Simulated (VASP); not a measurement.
# Cs2CrF6 (Fm-3m) in VASP: single point with r2SCAN

Aim: the single point of Cs2CrF6 with r2SCAN.

Program: VASP 6.6.1. These are calculated values, not measurements. Logs are shortened: lines on timing, memory, paths and dates and some standing lists are left out, and cuts for length are marked.

## (1) The cell of the first run

Symmetry: Fm-3m, No. 225, cubic system. The conventional cell has a = 9.085 Å, b = 9.085 Å, c = 9.085 Å, α = 90.00°, β = 90.00°, γ = 90.00°. Within 2.3 Å of F (site symmetry 4mm) lie 1 Cr at 1.74 Å. Within 2.3 Å of Cr (site symmetry m-3m) lie 6 F at 1.74 Å. Within 4.3 Å of Cs (site symmetry -43m) lie 12 F at 3.26 Å and 4 Cr at 3.93 Å.

## (2) Single point, r2SCAN

Input file POSCAR:

```
Cs2CrF6
1.0
    0.0000000000      4.5426820000      4.5426820000
    4.5426820000      0.0000000000      4.5426820000
    4.5426820000      4.5426820000      0.0000000000
F Cr Cs
6 1 2
Direct
    0.8080000000      0.1920000000      0.1920000000
    0.1920000000      0.8080000000      0.1920000000
    0.1920000000      0.8080000000      0.8080000000
    0.8080000000      0.1920000000      0.8080000000
    0.1920000000      0.1920000000      0.8080000000
    0.8080000000      0.8080000000      0.1920000000
    0.0000000000      0.0000000000      0.0000000000
    0.2500000000      0.2500000000      0.2500000000
    0.7500000000      0.7500000000      0.7500000000
```

Input file INCAR.step1:

```
PREC = Accurate
ENCUT = 520
ISMEAR = 0
SIGMA = 0.0449
LREAL = False
LASPH = True
NELM = 60
NBANDS = 46
GGA = PE
ALGO = Normal
EDIFF = 1E-4
LWAVE = True
LCHARG = False
```

Input file INCAR.step2:

```
PREC = Accurate
ENCUT = 520
EDIFF = 1E-6
ISMEAR = 0
SIGMA = 0.0449
LREAL = False
LASPH = True
NELM = 60
ALGO = Normal
ISIF = 2
LWAVE = False
LCHARG = False
METAGGA = R2SCAN
LMIXTAU = True
NBANDS = 46
ISTART = 1
```

Input file KPOINTS:

```
regular mesh
0
Gamma
  7 7 7
```

Potentials or basis: VASP PAW PBE potentials, release 64 (F, Cr_pv, Cs_sv).

The run is started by

```sh
$ cat potpaw_PBE.64/F/POTCAR potpaw_PBE.64/Cr_pv/POTCAR potpaw_PBE.64/Cs_sv/POTCAR > POTCAR
$ cp INCAR.step1 INCAR
$ mpirun -np 1 vasp_std > vasp.out
$ cp INCAR.step2 INCAR
$ mpirun -np 1 vasp_std > vasp.out
```

OUTCAR:

```text
PREC = Accurate
   ENCUT = 520
   EDIFF = 1E-6
   ISMEAR = 0
   LREAL = False
   LASPH = True
   NELM = 60
   ISIF = 2
   METAGGA = R2SCAN
   ISTART = 1

 ion  position               nearest neighbor table
   1  0.808  0.192  0.192-   7 1.74
   2  0.192  0.808  0.192-   7 1.74
   3  0.192  0.808  0.808-   7 1.74
   4  0.808  0.192  0.808-   7 1.74
   5  0.192  0.192  0.808-   7 1.74
   6  0.808  0.808  0.192-   7 1.74
   7  0.000  0.000  0.000-   1 1.74   2 1.74   3 1.74   4 1.74   5 1.74   6 1.74
   8  0.250  0.250  0.250-
   9  0.750  0.750  0.750-

  LATTYP: Found a face centered cubic cell.
 ALAT       =     9.0853640000

  Lattice vectors:

 A1 = (   0.0000000000,   4.5426820000,   4.5426820000)
 A2 = (   4.5426820000,   0.0000000000,   4.5426820000)
 A3 = (   4.5426820000,   4.5426820000,   0.0000000000)

Analysis of symmetry for initial positions (statically):
=====================================================================
 Subroutine PRICEL returns:
 Original cell was already a primitive cell.

 Routine SETGRP: Setting up the symmetry group for a
 face centered cubic supercell.

 Subroutine GETGRP returns: Found 48 space group operations
 (whereof 48 operations were pure point group operations)
 out of a pool of 48 trial point group operations.

The static configuration has the point symmetry O_h .

Analysis of symmetry for dynamics (positions and initial velocities):
=====================================================================
 Subroutine PRICEL returns:
 Original cell was already a primitive cell.

 Routine SETGRP: Setting up the symmetry group for a
 face centered cubic supercell.

 Subroutine GETGRP returns: Found 48 space group operations
 (whereof 48 operations were pure point group operations)
 out of a pool of 48 trial point group operations.

The dynamic configuration has the point symmetry O_h .

 Subroutine INISYM returns: Found 48 space group operations
 (whereof 48 operations are pure point group operations),
 and found     1 'primitive' translations

----------------------------------------------------------------------------------------

                                     Primitive cell

  volume of cell :     187.4852

  direct lattice vectors                    reciprocal lattice vectors
     0.000000000  4.542682000  4.542682000    -0.110067137  0.110067137  0.110067137
     4.542682000  0.000000000  4.542682000     0.110067137 -0.110067137  0.110067137
     4.542682000  4.542682000  0.000000000     0.110067137  0.110067137 -0.110067137

  length of vectors
     6.424322494  6.424322494  6.424322494     0.190641873  0.190641873  0.190641873

  position of ions in fractional coordinates (direct lattice)
     0.808000000  0.192000000  0.192000000
     0.192000000  0.808000000  0.192000000
     0.192000000  0.808000000  0.808000000
     0.808000000  0.192000000  0.808000000
     0.192000000  0.192000000  0.808000000
     0.808000000  0.808000000  0.192000000
     0.000000000  0.000000000  0.000000000
     0.250000000  0.250000000  0.250000000
     0.750000000  0.750000000  0.750000000

  ion indices of the primitive-cell ions
   primitive index   ion index
                 1           1
                 2           2
                 3           3
                 4           4
                 5           5
                 6           6
                 7           7
                 8           8
                 9           9

----------------------------------------------------------------------------------------

 KPOINTS: regular mesh

Automatic generation of k-mesh.
 Grid dimensions read from file:
 generate k-points for:    7    7    7

 Generating k-lattice:

  Cartesian coordinates                     Fractional coordinates (reciprocal lattice)
    -0.015723877  0.015723877  0.015723877     0.142857143  0.000000000  0.000000000
     0.015723877 -0.015723877  0.015723877     0.000000000  0.142857143  0.000000000
     0.015723877  0.015723877 -0.015723877     0.000000000  0.000000000  0.142857143

  Length of vectors
     0.027234553  0.027234553  0.027234553

  Shift w.r.t. Gamma in fractional coordinates (k-lattice)
     0.000000000  0.000000000  0.000000000

 Subroutine IBZKPT returns following result:
 ===========================================

 Found     20 irreducible k-points:

 Following reciprocal coordinates:
            Coordinates               Weight
  0.000000  0.000000  0.000000      1.000000
  0.142857  0.000000  0.000000      8.000000
  0.285714  0.000000  0.000000      8.000000
  0.428571  0.000000  0.000000      8.000000
  0.142857  0.142857  0.000000      6.000000
  0.285714  0.142857  0.000000     24.000000
[... 12 lines left out ...]
 -0.428571  0.428571  0.142857     24.000000
 -0.285714  0.428571  0.142857     24.000000
   k-points           NKPTS =     20   k-points in BZ     NKDIM =     20   number of bands    NBANDS=     46
   number of dos      NEDOS =    301   number of ions     NIONS =      9
   total plane-waves  NPLWV = 110592
   dimension x,y,z NGX =    48 NGY =   48 NGZ =   48
   dimension x,y,z NGXF=    96 NGYF=   96 NGZF=   96
   ions per type =               6   1   2
   NGX,Y,Z   is equivalent  to a cutoff of  12.42, 12.42, 12.42 a.u.
   NGXF,Y,Z  is equivalent  to a cutoff of  24.84, 24.84, 24.84 a.u.
 SYSTEM =  unknown system
   PREC   = accura    normal or accurate (medium, high low for compatibility)
   ISTART =      1    job   : 0-new  1-cont  2-samecut
   ICHARG =      0    charge: 1-file 2-atom 10-const
   ISPIN  =      1    spin polarized calculation?
   LNONCOLLINEAR =      F non collinear calculations
   LSORBIT =      F    spin-orbit coupling
   LASPH  =      T    aspherical Exc in radial PAW
   ENCUT  =  520.0 eV  38.22 Ry    6.18 a.u.  11.94 11.94 11.94*2*pi/ulx,y,z
   NELM   =     60;   NELMIN=  2; NELMDL=  0     # of ELM steps
   EDIFF  = 0.1E-05   stopping-criterion for ELM
   LREAL  =      F    real-space projection
   EDIFFG = 0.1E-04   stopping-criterion for IOM
   NSW    =      0    number of steps for IOM
   IBRION =     -1    ionic relax: 0-MD 1-quasi-New 2-CG
   NFREE  =      0    steps in history (QN), initial steepest desc. (CG)
   ISIF   =      2    stress and relaxation
   ISYM   =      2    0-nonsym 1-usesym 2-fastsym
   POTIM  = 0.5000    time-step for ionic-motion
   TEBEG  =    0.0;   TEEND  =   0.0 temperature during run
   PSTRESS=    0.0 pullay stress
   NELECT =      72.0000    total number of electrons
   NUPDOWN=      -1.0000    fix difference up-down
   EMIN   =  10.00;   EMAX   =-10.00  energy-range for DOS
   EFERMI =   0.00;   METHOD = LEGACY
   ISMEAR =     0;   SIGMA  =   0.04  broadening in eV -4-tet -1-fermi 0-gaus
   EFERMI_NEDOS =   21; number of points for ismear=-14 and -15
   IALGO  =     38    algorithm
   IMIX   =      4    mixing-type and parameters
     AMIX     =   0.40;   BMIX     =  1.00
     AMIX_MAG =   1.60;   BMIX_MAG =  1.00
  volume/ion in A,a.u.               =      20.83       140.58
  Fermi-wavevector in a.u.,A,eV,Ry     =   1.189954  2.248686 19.265705  1.415989
  Thomas-Fermi vector in A             =   2.326049
   LORBIT       =      0    0 simple, 1 ext, 2 COOP (PROOUT), +10 PAW based schemes
   METAGGA = R2SCAN    functional components
   LHFCALC =     F    Hartree Fock is set to
   AEXX    =    0.0000 exact exchange contribution
   IVDW    =     0    specifies the selected vdW correction
   LEPSILON=     F    determine dielectric tensor
   LRPA    =     F    only Hartree local field effects (RPA)
 non-spin polarized calculation
 Gauss-broadening in eV      SIGMA  =   0.04
  energy-cutoff  :      520.00
  volume of cell :      187.49
 maximum number of plane-waves:      5068
   NGX = 23   NGY = 23   NGZ = 23

 number of electron      71.9999995 magnetization

 Free energy of the ion-electron system (eV)
  ---------------------------------------------------
  ext. energy  EPLUGINS =         0.00000000
  ---------------------------------------------------
  free energy    TOTEN  =      -108.44657064 eV

  energy without entropy =     -108.39187570  energy(sigma->0) =     -108.41922317

 E-fermi :   1.1375     XC(G=0):  -8.5069

 val. band max:        1.1328366602   @ k =   0.4286   0.0000   0.0000
 cond. band min:       1.1392569145   @ k =  -0.2857   0.2857   0.0000
 fundamental gap:      0.0064202543
 Fermi energy:         1.1375266844

 k-point     1 :       0.0000    0.0000    0.0000
  band No.  band energies     occupation
      1     -45.6721      2.00000
      2     -45.6721      2.00000
      3     -45.6721      2.00000
      4     -25.0326      2.00000
      5     -24.4039      2.00000
      6     -24.4039      2.00000
[... 38 lines left out ...]
     45       6.9215      0.00000
     46       6.9216      0.00000

 k-point     2 :       0.1429    0.0000    0.0000
  band No.  band energies     occupation
      1     -45.6721      2.00000
      2     -45.6721      2.00000
      3     -45.6721      2.00000
      4     -25.0291      2.00000
      5     -24.4043      2.00000
      6     -24.4043      2.00000
[... 38 lines left out ...]
     45       6.8967      0.00000
     46       7.0516      0.00000

 k-point     3 :       0.2857    0.0000    0.0000
  band No.  band energies     occupation
      1     -45.6721      2.00000
      2     -45.6721      2.00000
      3     -45.6721      2.00000
      4     -25.0212      2.00000
      5     -24.4052      2.00000
      6     -24.4052      2.00000
[... 822 lines left out ...]
     45       6.9036      0.00000
     46       7.7332      0.00000

 k-point    20 :      -0.2857    0.4286    0.1429
  band No.  band energies     occupation
      1     -45.6721      2.00000
      2     -45.6721      2.00000
      3     -45.6721      2.00000
      4     -25.0078      2.00000
      5     -24.4092      2.00000
      6     -24.4050      2.00000
[... 38 lines left out ...]
     45       7.2365      0.00000
     46       7.5542      0.00000

------------------------ aborting loop because EDIFF is reached ----------------------------------------

  FORCE on cell =-STRESS in cart. coord.  units (eV):
  Direction    XX          YY          ZZ          XY          YZ          ZX
  --------------------------------------------------------------------------------------
  -------------------------------------------------------------------------------------
  Total        8.3054796      8.3054796      8.3054796     -0.0000000      0.0000000     -0.0000000
  in kB       70.9754725     70.9754725     70.9754725     -0.0000000      0.0000000     -0.0000000
  external PRESSURE =      70.9754725 kB  Pullay stress =       0.0000000 kB

 VOLUME and BASIS-vectors are now :
 -----------------------------------------------------------------------------
  energy-cutoff  :      520.00
  volume of cell :      187.49
      direct lattice vectors                 reciprocal lattice vectors
     0.000000000  4.542682000  4.542682000    -0.110067137  0.110067137  0.110067137
     4.542682000  0.000000000  4.542682000     0.110067137 -0.110067137  0.110067137
     4.542682000  4.542682000  0.000000000     0.110067137  0.110067137 -0.110067137

 POSITION                                       TOTAL-FORCE (eV/Angst)
 -----------------------------------------------------------------------------------
      1.74439      4.54268      4.54268         2.810325     -0.000000     -0.000000
      4.54268      1.74439      4.54268         0.000000      2.810325     -0.000000
      7.34097      4.54268      4.54268        -2.810325     -0.000000     -0.000000
      4.54268      7.34097      4.54268         0.000000     -2.810325     -0.000000
      4.54268      4.54268      1.74439         0.000000     -0.000000      2.810325
      4.54268      4.54268      7.34097         0.000000     -0.000000     -2.810325
      0.00000      0.00000      0.00000         0.000000     -0.000000     -0.000000
      2.27134      2.27134      2.27134         0.000000      0.000000      0.000000
      6.81402      6.81402      6.81402         0.000000      0.000000      0.000000
 -----------------------------------------------------------------------------------
    total drift:                                0.000000      0.000000      0.000000

  FREE ENERGIE OF THE ION-ELECTRON SYSTEM (eV)
  ---------------------------------------------------
  free  energy   TOTEN  =      -108.4465706402 eV

  energy  without entropy=     -108.3918756967  energy(sigma->0) =     -108.41922317
```

Run time: 23 min. Hardware: 1 thread of Oxide Virtual Turin-like, shared host; peak memory 0.42 GiB.

What came out:

```
Free energy            : -108.4466 eV
Pressure               : 7.1 GPa
Largest force          : 2.810 eV/Å
Band gap on the k mesh : zero (bands 36 and 37 overlap by 0.03 eV)
```

Forces in eV/Å, atoms in the order of the input:
```
F    2.810  0.000  0.000
F    0.000  2.810  0.000
F   -2.810  0.000  0.000
F    0.000 -2.810  0.000
F    0.000  0.000  2.810
F    0.000  0.000 -2.810
Cr   0.000  0.000  0.000
Cs   0.000  0.000  0.000
Cs   0.000  0.000  0.000
```

Caveat: the cell stands under pressure; the PAW data sets were made with another functional, which shifts forces and pressure a little; spin-orbit coupling is left out, which moves the levels of the heavy elements; the run has no spin polarisation; semilocal functionals often make such compounds metallic where correlation or magnetic order opens a gap, which also shifts bond lengths. With open d or f shells a metallic result of r2SCAN can be an artefact of self-interaction; +U or a hybrid may open a gap.
